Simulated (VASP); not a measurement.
# EuGe2 (P-3m1) in VASP: a series of runs

Runs on EuGe2. Level: PBEsol. Tasks: single point.

All numbers are computed with VASP 6.6.1; they aren't measurements. Logs are shortened: lines on timing, memory, paths and dates and some standing lists are left out, and cuts for length are marked.

## (1) The cell of the first run

Symmetry: P-3m1, No. 164, trigonal system. The conventional cell has a = 4.358 Å, b = 4.358 Å, c = 4.291 Å, α = 90.00°, β = 90.00°, γ = 120.00°. Eu (site symmetry -3m) has 12 Ge at 3.26 to 3.35 Å and 8 Eu at 4.29 to 4.36 Å within 4.4 Å. Within 3.4 Å of Ge (site symmetry 3m) lie 3 Ge at 2.52 Å and 6 Eu at 3.26 to 3.35 Å.

## (2) Single point, PBEsol, collinear spin, ferromagnetic start

INCAR

```
SYSTEM = EuGe2
PREC = Accurate
ENCUT = 520
EDIFF = 1E-6
ISMEAR = 1
SIGMA = 0.2
LREAL = .FALSE.
LASPH = .TRUE.
NELM = 150
ALGO = Normal
ISIF = 2
LWAVE = .FALSE.
LCHARG = .FALSE.
ISPIN = 2
MAGMOM = 7 0 0
LORBIT = 11
LMAXMIX = 6
GGA = PS
NBANDS = 34
```

KPOINTS

```
regular mesh
0
G
  5 5 4
  0 0 0
```

POSCAR

```
EuGe2
1.0
    4.3582520000      0.0000000000      0.0000000000
   -2.1791260000      3.7743569481      0.0000000000
    0.0000000000      0.0000000000      4.2906270000
Eu Ge
1 2
Direct
    0.0000000000      0.0000000000      0.0000000000
    0.6666666667      0.3333333333      0.5157300000
    0.3333333333      0.6666666667      0.4842700000
```

Potentials or basis: VASP PAW PBE potentials, release 64 (Eu, Ge_d).

Launch:

```bash
$ cat potpaw_PBE.64/Eu/POTCAR potpaw_PBE.64/Ge_d/POTCAR > POTCAR
$ mpirun -np 1 vasp_std > vasp.out
```

OUTCAR:

```text
SYSTEM = EuGe2
   PREC = Accurate
   ENCUT = 520
   EDIFF = 1E-6
   ISMEAR = 1
   LREAL = .FALSE.
   LASPH = .TRUE.
   NELM = 150
   ISIF = 2
   ISPIN = 2
   LORBIT = 11
   GGA = PS

 ion  position               nearest neighbor table
   1  0.000  0.000  0.000-
   2  0.667  0.333  0.516-   3 2.52   3 2.52   3 2.52
   3  0.333  0.667  0.484-   2 2.52   2 2.52   2 2.52

  LATTYP: Found a hexagonal cell.
 ALAT       =     4.3582520000
 C/A-ratio  =     0.9844834580

  Lattice vectors:

 A1 = (   4.3582520000,   0.0000000000,   0.0000000000)
 A2 = (  -2.1791260000,   3.7743569481,   0.0000000000)
 A3 = (   0.0000000000,   0.0000000000,   4.2906270000)

Analysis of symmetry for initial positions (statically):
=====================================================================
 Subroutine PRICEL returns:
 Original cell was already a primitive cell.

 Routine SETGRP: Setting up the symmetry group for a
 hexagonal supercell.

 Subroutine GETGRP returns: Found 12 space group operations
 (whereof 12 operations were pure point group operations)
 out of a pool of 24 trial point group operations.

The static configuration has the point symmetry D_3d.

Analysis of symmetry for dynamics (positions and initial velocities):
=====================================================================
 Subroutine PRICEL returns:
 Original cell was already a primitive cell.

 Routine SETGRP: Setting up the symmetry group for a
 hexagonal supercell.

 Subroutine GETGRP returns: Found 12 space group operations
 (whereof 12 operations were pure point group operations)
 out of a pool of 24 trial point group operations.

The dynamic configuration has the point symmetry D_3d.

Analysis of structural, dynamic, and magnetic symmetry:
=====================================================================
 Subroutine PRICEL returns:
 Original cell was already a primitive cell.

 Routine SETGRP: Setting up the symmetry group for a
 hexagonal supercell.

 Subroutine GETGRP returns: Found 12 space group operations
[... 114 lines left out ...]
   IALGO  =     38    algorithm
   IMIX   =      4    mixing-type and parameters
     AMIX     =   0.40;   BMIX     =  1.00
     AMIX_MAG =   1.60;   BMIX_MAG =  1.00
  volume/ion in A,a.u.               =      23.53       158.76
  Fermi-wavevector in a.u.,A,eV,Ry     =   1.409030  2.662681 27.012547  1.985366
  Thomas-Fermi vector in A             =   2.531128
   LORBIT       =     11    0 simple, 1 ext, 2 COOP (PROOUT), +10 PAW based schemes
   GGA     = PS    functional components
   LHFCALC =     F    Hartree Fock is set to
   AEXX    =    0.0000 exact exchange contribution
   IVDW    =     0    specifies the selected vdW correction
   LEPSILON=     F    determine dielectric tensor
   LRPA    =     F    only Hartree local field effects (RPA)
 spin polarized calculation
 Methfessel and Paxton  Order N= 1 SIGMA  =   0.20
  energy-cutoff  :      520.00
  volume of cell :       70.58
 maximum number of plane-waves:      1924
   NGX = 17   NGY = 17   NGZ = 15

 number of electron      44.9999988 magnetization       6.8814735

 Free energy of the ion-electron system (eV)
  ---------------------------------------------------
  ext. energy  EPLUGINS =         0.00000000
  ---------------------------------------------------
  free energy    TOTEN  =       -23.32966121 eV

  energy without entropy =      -23.38667784  energy(sigma->0) =      -23.34866675

 E-fermi :   4.7006     XC(G=0): -10.6997

 val. band max:        4.6875007446   @ k =   0.2000   0.2000   0.2500
 cond. band min:       4.7212022729   @ k =   0.0000   0.0000   0.0000
 fundamental gap:      0.0337015283
 Fermi energy:         4.7006267930

 spin component 1

 k-point     1 :       0.0000    0.0000    0.0000
  band No.  band energies     occupation
      1     -36.5338      1.00000
      2     -19.8289      1.00000
      3     -19.8289      1.00000
      4     -19.7711      1.00000
      5     -19.7539      1.00000
      6     -19.7539      1.00000
[... 618 lines left out ...]
     33      10.1511      0.00000
     34      11.0161      0.00000
 Fermi energy:         4.7006267930

 spin component 2

 k-point     1 :       0.0000    0.0000    0.0000
  band No.  band energies     occupation
      1     -33.5074      1.00000
      2     -19.8339      1.00000
      3     -19.8339      1.00000
      4     -19.7772      1.00000
      5     -19.7594      1.00000
      6     -19.7594      1.00000
[... 618 lines left out ...]
     33      11.1009      0.00000
     34      11.6266      0.00000

------------------------ aborting loop because EDIFF is reached ----------------------------------------

  FORCE on cell =-STRESS in cart. coord.  units (eV):
  Direction    XX          YY          ZZ          XY          YZ          ZX
  --------------------------------------------------------------------------------------
  -------------------------------------------------------------------------------------
  Total       -1.1199798     -1.1199798     -1.1539735     -0.0000000      0.0000000      0.0000000
  in kB      -25.4240474    -25.4240474    -26.1957199     -0.0000000      0.0000000      0.0000000
  external PRESSURE =     -25.6812716 kB  Pullay stress =       0.0000000 kB

 VOLUME and BASIS-vectors are now :
 -----------------------------------------------------------------------------
  energy-cutoff  :      520.00
  volume of cell :       70.58
      direct lattice vectors                 reciprocal lattice vectors
     4.358252000  0.000000000  0.000000000     0.229449789  0.132472897  0.000000000
    -2.179126000  3.774356948  0.000000000     0.000000000  0.264945794  0.000000000
     0.000000000  0.000000000  4.290627000     0.000000000  0.000000000  0.233066170

 POSITION                                       TOTAL-FORCE (eV/Angst)
 -----------------------------------------------------------------------------------
      0.00000      0.00000      0.00000         0.000000      0.000000      0.000000
      2.17913      1.25812      2.21281         0.000000     -0.000000      0.013308
     -0.00000      2.51624      2.07782        -0.000000      0.000000     -0.013308
 -----------------------------------------------------------------------------------
    total drift:                                0.000000      0.000000      0.000000

  FREE ENERGIE OF THE ION-ELECTRON SYSTEM (eV)
  ---------------------------------------------------
  free  energy   TOTEN  =       -23.3296612100 eV

  energy  without entropy=      -23.3866778431  energy(sigma->0) =      -23.34866675

 total charge

# of ion       s       p       d       f       tot
--------------------------------------------------
    1        2.027   5.704   0.371   6.585  14.687
    2        1.169   1.167  10.020   0.000  12.357
    3        1.169   1.167  10.020   0.000  12.357
--------------------------------------------------
tot          4.365   8.039  20.412   6.585  39.401

 magnetization (x)

# of ion       s       p       d       f       tot
--------------------------------------------------
    1       -0.012  -0.101   0.085   6.560   6.532
    2       -0.012  -0.012   0.004   0.000  -0.020
    3       -0.012  -0.012   0.004   0.000  -0.020
--------------------------------------------------
tot         -0.036  -0.125   0.094   6.560   6.493
```

stdout:

```text
POSCAR found type information on POSCAR EuGe
 POSCAR found :  2 types and       3 ions
 scaLAPACK will be used
 -----------------------------------------------------------------------------
|                                                                             |
|                                                                             |
|     You enforced a specific xc type in the INCAR file but a different       |
|     I HOPE YOU KNOW WHAT YOU ARE DOING!                                     |
|                                                                             |
 -----------------------------------------------------------------------------

 LDA part: xc-table for (Slater+PW92), standard interpolation
 POSCAR, INCAR and KPOINTS ok, starting setup
 FFT: planning ... GRIDC
 FFT: planning ... GRID_SOFT
 FFT: planning ... GRID
 WAVECAR not read
 entering main loop
```

Run time: 58 s. Hardware: 1 thread of Intel Xeon Platinum 8488C (Sapphire Rapids), shared host; peak memory 0.25 GiB.

Results:

* Free energy: -23.3297 eV
* Pressure: -2.6 GPa
* Largest force: 0.013 eV/Å
* Net moment: 6.88 μB per cell
* Site moments: Eu +6.53; Ge -0.02 μB
* Valence electrons inside the program's atomic spheres: Eu 14.69; Ge 12.36

Forces in eV/Å, atoms in the order of the input:
```
Eu   0.000  0.000  0.000
Ge   0.000  0.000  0.013
Ge   0.000  0.000 -0.013
```

Caveat: the k points lie up to 0.37 Å⁻¹ apart; the PAW data sets were made with another functional, which shifts forces and pressure a little; spin-orbit coupling is left out, which moves the levels of the heavy elements; semilocal functionals describe open f shells poorly, which spoils levels, moments and volumes. The state reached can hang on the start; a lower one may exist.

## (3) Single point, PBEsol, collinear spin, ferromagnetic start

INCAR

```
SYSTEM = EuGe2
  PREC = Accurate
  ENCUT = 520
  EDIFF = 1E-7
  ISMEAR = 1
  SIGMA = 0.1
  LREAL = .FALSE.
  LASPH = .TRUE.
  NELM = 150
  ALGO = Normal
  ISIF = 2
  LWAVE = .FALSE.
  LCHARG = .TRUE.
  ISPIN = 2
  MAGMOM = 7 0 0
  LORBIT = 11
  LMAXMIX = 6
  GGA = PS
  LELF = .TRUE.
  LVHAR = .TRUE.
  NBANDS = 34
```

KPOINTS is that of step 2.

POSCAR is that of step 2.

Potentials or basis: VASP PAW PBE potentials, release 64 (Eu, Ge_d).

Launch:

```bash
$ cat potpaw_PBE.64/Eu/POTCAR potpaw_PBE.64/Ge_d/POTCAR > POTCAR
$ mpirun -np 1 vasp_std > vasp.out
```

Wall time 80 s (1 thread of Intel Xeon Platinum 8488C (Sapphire Rapids), shared host); peak memory 0.25 GiB.

Results (log left out):

```yaml
Free_energy: -23.3467 eV
Pressure: -2.4 GPa
Largest_force: 0.011 eV/Å
Net_moment: 6.88 μB per cell
Site_moments: Eu +6.53; Ge -0.02 μB
Valence_electrons_inside_the_program's_atomic_spheres: Eu 14.68; Ge 12.36
```

Forces on the atoms (eV/Å):
```
Eu   0.000  0.000  0.000
Ge   0.000  0.000  0.011
Ge   0.000  0.000 -0.011
```

Stress tensor (GPa, compression positive):
```
-2.37  0.00  0.00
 0.00 -2.37  0.00
 0.00  0.00 -2.46
```

Levels at points of the mesh, in eV from the Fermi level:
Spin up:
| k point | band 24 | band 25 | band 26 | band 27 | band 28 | band 29 |
| --- | --- | --- | --- | --- | --- | --- |
| (0.00, 0.00, 0.00) | -0.38 | -0.29 | -0.23 | -0.09 | 2.18 | 2.18 |
| (0.00, 0.00, 0.50) | -0.29 | -0.10 | -0.10 | -0.08 | -0.08 | 1.59 |
Spin down:
```
           k point  band 15  band 16  band 17  band 18  band 19  band 20  band 21  band 22  band 23  band 24
(0.00, 0.00, 0.00)   -11.67    -3.16    -2.47    -2.47    -1.51     0.06     1.89     1.89     3.61     4.09
(0.00, 0.00, 0.50)   -10.87    -4.76    -2.60    -1.89    -1.89     0.28     0.28     2.14     2.25     2.25
```

Caveat: the k points lie up to 0.37 Å⁻¹ apart; the PAW data sets were made with another functional, which shifts forces and pressure a little; spin-orbit coupling is left out, which moves the levels of the heavy elements; semilocal functionals describe open f shells poorly, which spoils levels, moments and volumes. The state reached can hang on the start; a lower one may exist.
